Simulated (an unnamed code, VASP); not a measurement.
# LaOs2: VASP beside the unnamed code, part 2 of 2

One calculation is typed for both programs; each brings its own data sets. How far apart do they land? The cell is taken from a series of runs on this material, whose earlier steps may have relaxed, scaled, displaced or heated it; both programs get it as it stands.

VASP 6.6.1 and the unnamed code.

So far: The structure; VASP: relaxation of cell and atoms, PBE.

## Step 3: unnamed code: relaxation of cell and atoms, PBE

Level of this step: the unnamed code beside VASP: Kohn-Sham DFT, plane waves, PBE (unnamed code).

The unnamed code runs on its default PAW (the set named soft_2) files.

The same cell, functional, mesh and smearing now go to the unnamed code, which takes its cutoff from its data sets.

input.yaml

```yaml
crystal:
  lattice:
    - [0.0, 3.868, 3.868]
    - [3.868, 0.0, 3.868]
    - [3.868, 3.868, 0.0]
  atoms:
    - { symbol: La, position: [0.0, 0.0, 0.0] }
    - { symbol: La, position: [0.25, 0.25, 0.25] }
    - { symbol: Os, position: [0.625, 0.625, 0.625] }
    - { symbol: Os, position: [0.125, 0.625, 0.625] }
    - { symbol: Os, position: [0.625, 0.625, 0.125] }
    - { symbol: Os, position: [0.625, 0.125, 0.625] }
kpoints:
  mp_grid: { grid: [8, 8, 8] }
hamiltonian:
  xc: pbe
scf:
  occupations: { method: gaussian, width: 0.1 }
output:
  forces: true
  stress: true
  eigenvalues: true
relax:
  adjacent_minimum: "off"
  f_tol: 0.005
  max_steps: 60
  cell: { stress_tol: 0.03 }
```

On the command line:

```bash
dft run input.yaml --threads 8 --pin off --max-ram 16384MiB --backend cpu --events-out ev --progress --plain --runs-dir out
```

Numbers of over 12 decimals in the logs are rounded to 6 here.

What it wrote:

```text
Engine: dft, x86_64-unknown-linux-gnu
Pseudopotentials: kind: paw
Pseudopotential: La, paw, valence charge 11, recommended cutoff 420 eV (normal), La.paw
Pseudopotential: Os, paw, valence charge 16, recommended cutoff 420 eV (normal), Os.paw
Functional definition: PBE
  parameter kappa = 0.804
  parameter beta = 0.066725
  exchange = pbe_x(kappa = kappa, mu = beta*pi^2/3)
  correlation = pbe_c(beta = beta)
Crystal: 6 atoms, lattice volume = 115.742 Å³
Basis set: ecut = 420 eV, 2229 PW (Γ), exchange–correlation on 80×80×80 points (8 copies of the dense FFT grid, shifted against one another)
Bands: 52, of which v1, the nominal top of the filled ones, is band 43 counted from 1 (42 counted from 0)
Symmetry: 48 space group operations
Space group: Fd-3m (ITA 227), of the structure as read, at distance tolerance 4.9e-5 Å
k-points: 29 of 512
Non-local potential: La, projectors of the file, l = 0: 3, l = 1: 2, l = 2: 2, l = 3: 3
Non-local potential: Os, projectors of the file, l = 0: 3, l = 1: 2, l = 2: 2, l = 3: 1
PAW form: soft (Blöchl's): semilocal exchange-correlation on the pseudo side does not see the compensation charge
PAW one-centre angular grid: La, 590 points (default); XC on 64 Gauss nodes
PAW one-centre angular grid: Os, 590 points (default); XC on 64 Gauss nodes
Initial density: superposition of atomic densities (neutral atoms: chi_scale 0, normalization atom), corrected by the library's trained network
Initial wavefunctions: pseudopotential atomic-orbital guess
Functional: x = pbe(κ = 0.804, μ = 0.219515), c = pbe(β = 0.066725)
SCF iter   1: F=—  HF=-58038.471311 eV  |F-HF|=—  |Δ(HF+E_count)|=         —  Δρ=3.43e-3  dr2=5.83e-3  ethr=1.77e-3  ⟨swp⟩=6.2  Hψ=6032  notcnv=0
preconditioner: auto → Kerker (q_TF=auto, 2.597 Å⁻¹)  [metal: Δε(μ)=0.001 eV  Ē_g=7.432 eV  σ=0.100 eV  W_gap=0.01  n_scr=26 (ndim 8)  ℏωp=24.4 eV  f_vac=0.000  D(μ)=7.24/eV (n_scr^D=64)]
SCF iter   2: F=—  HF=-58038.473918 eV  |F-HF|=—  |Δ(HF+E_count)|=   2.61e-3  Δρ=1.64e-3  dr2=1.12e-3  ethr=6.77e-6  ⟨swp⟩=2.9  Hψ=3552  notcnv=0  defer=1
SCF iter   3: F=—  HF=-58038.474094 eV  |F-HF|=—  |Δ(HF+E_count)|=   1.76e-4  Δρ=7.11e-4  dr2=2.32e-4  ethr=1.30e-6  ⟨swp⟩=1.2  Hψ=1424  notcnv=0  defer=1
SCF iter   4: F=—  HF=-58038.474141 eV  |F-HF|=—  |Δ(HF+E_count)|=   4.73e-5  Δρ=9.75e-5  dr2=1.61e-5  ethr=2.70e-7  ⟨swp⟩=2.0  Hψ=2429  notcnv=0  defer=1
SCF iter   5: F=—  HF=-58038.474134 eV  |F-HF|=—  |Δ(HF+E_count)|=   7.07e-6  Δρ=1.94e-5  dr2=6.46e-7  ethr=1.87e-8  ⟨swp⟩=2.0  Hψ=1930  notcnv=0  defer=1
SCF iter   6: F=-58038.474134 eV  HF=-58038.474134 eV  |F-HF|=1.39e-8  |Δ(HF+E_count)|=   7.38e-8  Δρ=3.93e-6  dr2=1.94e-8  ethr=1.16e-10  ⟨swp⟩=12.6  Hψ=7785  notcnv=0
SCF 1 converged in 6 iterations: F = -58038.474134 eV  dr2 = 1.94e-8
  greatest PAW one-centre occupation: 1.000 electrons in one spin orbital (limit 2), on the Os atom at site 4 (counted from 0), in its partial waves of l = 0
relax step   1: F+E_penalty+E_count = -58038.47413402 eV  Δ(F+E_penalty+E_count) = +0.000e0 eV  max|allowed force component| = 5.782e-19 eV/Å  Δτ_max = 0.0000 Å  P = +1.294 GPa  Ω = 115.742 Å³  (6 SCF iters, dr2 threshold 1.00e-7 eV, accepted)
[...]
relax step   4: F+E_penalty+E_count = -58038.47720946 eV  Δ(F+E_penalty+E_count) = -7.420e-6 eV  max|allowed force component| = 4.240e-18 eV/Å  Δτ_max = 0.0000 Å  P = -0.000 GPa  Ω = 116.558 Å³  energy of the carried Pulay correction = -1.992e-4 eV  (6 SCF iters, dr2 threshold 2.80e-9 eV, accepted)
[...]
relax step   5: F+E_penalty+E_count = -58038.47739357 eV  Δ(F+E_penalty+E_count) = -1.841e-4 eV  max|allowed force component| = 5.011e-18 eV/Å  Δτ_max = 0.0000 Å  P = -0.002 GPa  Ω = 116.558 Å³  stress off target by 2.34e-3 GPa  SCF on the basis re-selected at this cell (its energy is not comparable with the rows above)  (8 SCF iters)
basis re-selected at this cell: Δ(F+E_penalty+E_count) = -1.841e-4 eV, ΔP = -0.002 GPa vs the last step (what re-selecting the basis moved, of the pressure what is left beyond the Pulay correction that the steps carried, after the strain that the cell walked since its last selection, with what the two solves' SCF thresholds leave and, on support functions, any second-order correction that the steps lacked; it is no m [...]
SCF converged after 8 iterations
Free energy (F): -58038.477394 eV
Harris-Foulkes:  -58038.477394 eV  (|F-HF|=1.46e-11)
Internal energy: -58038.440992 eV  (E = F + TS)
E sigma→0 (E₀):  -58038.459193 eV
Entropy (-TS):   -0.036402 eV (-6.067 meV/atom)
Fermi energy:    18.944681 eV
--- Per-component energies (eV) ---
  E_band       = -544.333297
  E_kinetic    = 2636.235788
  E_local      = -5476.184377  (includes V_loc(G=0)·N_el)
  E_nonlocal   = 186.273811
  E_hartree    = 2253.137767
  E_xc         = -1345.620197
  E_vxc        = -1431.416835  (∫ρ·V_xc dr)
  E_paw        = -46880.698011  (= ΣΔE_a)
  E_vpaw       = -965.516867  (= ΣTr[D̂ρ^β])
  E_aug_tail   = -0.000353  (compensation charges beyond the density's cutoff)
  E_ewald      = -9411.585420
  E_smearing   = -0.036402  (= −TS)
  E_closure    = 0.000000  (closes the sum)
  Σ components = -58038.477394   (vs F -58038.477394, Δ=0.00e0)
--- Forces (eV/Å), atoms counted from 1 ---
  atom   1  La     0.00000000    -0.00000000     0.00000000
  atom   2  La    -0.00000000     0.00000000    -0.00000000
  atom   3  Os    -0.00000000     0.00000000    -0.00000000
  atom   4  Os    -0.00000000     0.00000000    -0.00000000
  atom   5  Os    -0.00000000    -0.00000000    -0.00000000
  atom   6  Os    -0.00000000     0.00000000    -0.00000000
  max |Σ_I F_I| component: 1.73e-18 eV/Å
--- Stress (GPa, compression-positive) ---
       -0.002335       0.000000       0.000000
        0.000000      -0.002335      -0.000000
        0.000000       0.000000      -0.002335
  P = ⅓ Tr σ = -0.0023 GPa (-0.023 kbar)
--- Band table (eV; the first three rows and the last of 29) ---
  k-point 0: bands = [... 39 lower, 19.0991, 19.0991, 19.0991, 19.1478, 19.1478, 19.9378, 19.9378, 19.9378, ... 5 higher]
  k-point 1: bands = [... 39 lower, 18.9911, 18.9911, 19.0524, 19.2606, 19.2606, 19.4587, 19.8258, 19.8811, ... 5 higher]
  k-point 2: bands = [... 39 lower, 18.2372, 18.9473, 19.0097, 19.0097, 19.4055, 19.4055, 19.7809, 20.0993, ... 5 higher]
  k-point 28: bands = [... 39 lower, 17.2135, 18.4245, 18.4245, 18.5985, 18.5985, 19.7236, 19.7236, 20.8027, ... 5 higher]
--- Relaxed structure (4 steps of the walk, 3 accepted, 1 SCFs on fresh bases) ---
  F+E_penalty+E_count = -58038.47739357 eV   max|allowed force component| = 5.011e-18 eV/Å   (the final SCF, on the basis selected at the relaxed cell)
  cell:  # Å, volume = 116.5580 Å³
    - [0, 3.877074, 3.877074]
    - [3.877074, 0, 3.877074]
    - [3.877074, 3.877074, 0]
  atoms:
    - { symbol: La, position: [0, 0, 0] }
    - { symbol: La, position: [0.25, 0.25, 0.25] }
    - { symbol: Os, position: [0.625000, 0.625000, 0.625000] }
    - { symbol: Os, position: [0.125, 0.625000, 0.625000] }
    - { symbol: Os, position: [0.625000, 0.625000, 0.125] }
    - { symbol: Os, position: [0.625000, 0.125, 0.625000] }
```

Wall time 2.9 s (8 threads of AMD EPYC 9R45 (Zen 5), shared host); peak memory 0.76 GiB.

In the SCF lines HF is the Harris–Foulkes energy and dr2 the Hartree energy of the density residual, in eV; the loop may stop once dr2 is under the threshold and the program's other checks hold. Hψ counts applications of the Hamiltonian.

## Step 4: Differences

Known differences besides the potentials themselves: the data sets hold 86 valence electrons in the unnamed code (on its default PAW (the set named soft_2) files) and 54 in VASP; the cutoff is 420 eV in the unnamed code and 600 eV in VASP; the unnamed code adds a Pulay correction to the stress that steers its cell, VASP none. Total energies have different zeros and are not compared.

Compared:

```tsv
quantity	unnamed code	VASP	difference
volume (Å³)	116.56	116.43	+0.11 %
edge a after relaxation, in the typed setting (Å)	5.483	5.481	+0.04 %
```

## Step 5: Results

```json
{"difference in volume (relaxation of cell and atoms, PBE)": "0.11 %"}
```

What this shows: The difference in volume is 0.11 % (relaxation of cell and atoms, PBE), within the 1.2 % picked in this series as the mark of a large difference, as far as the stopping tolerances let one tell. The data sets hold unlike numbers of valence electrons (86 in the unnamed code and 54 in VASP), so part of the differences may come from the potentials. How closely two codes agree says nothing of how well the functional describes the real material.

[Lines on the potential files, build, host, timing and source positions are cut from VASP's logs without a mark.]

[Logs are printed without paths, hosts, clocks, repeated set-up lines and the standing remarks that a program may print on its own settings, such as how far it seeks lower states.]

[Hosts, paths, dates, database ids (printed as entryN), source tags and the programs' standing remarks are cut or masked in the printed files.]

[VASP runs that did not converge can be left out without a line of their own.]
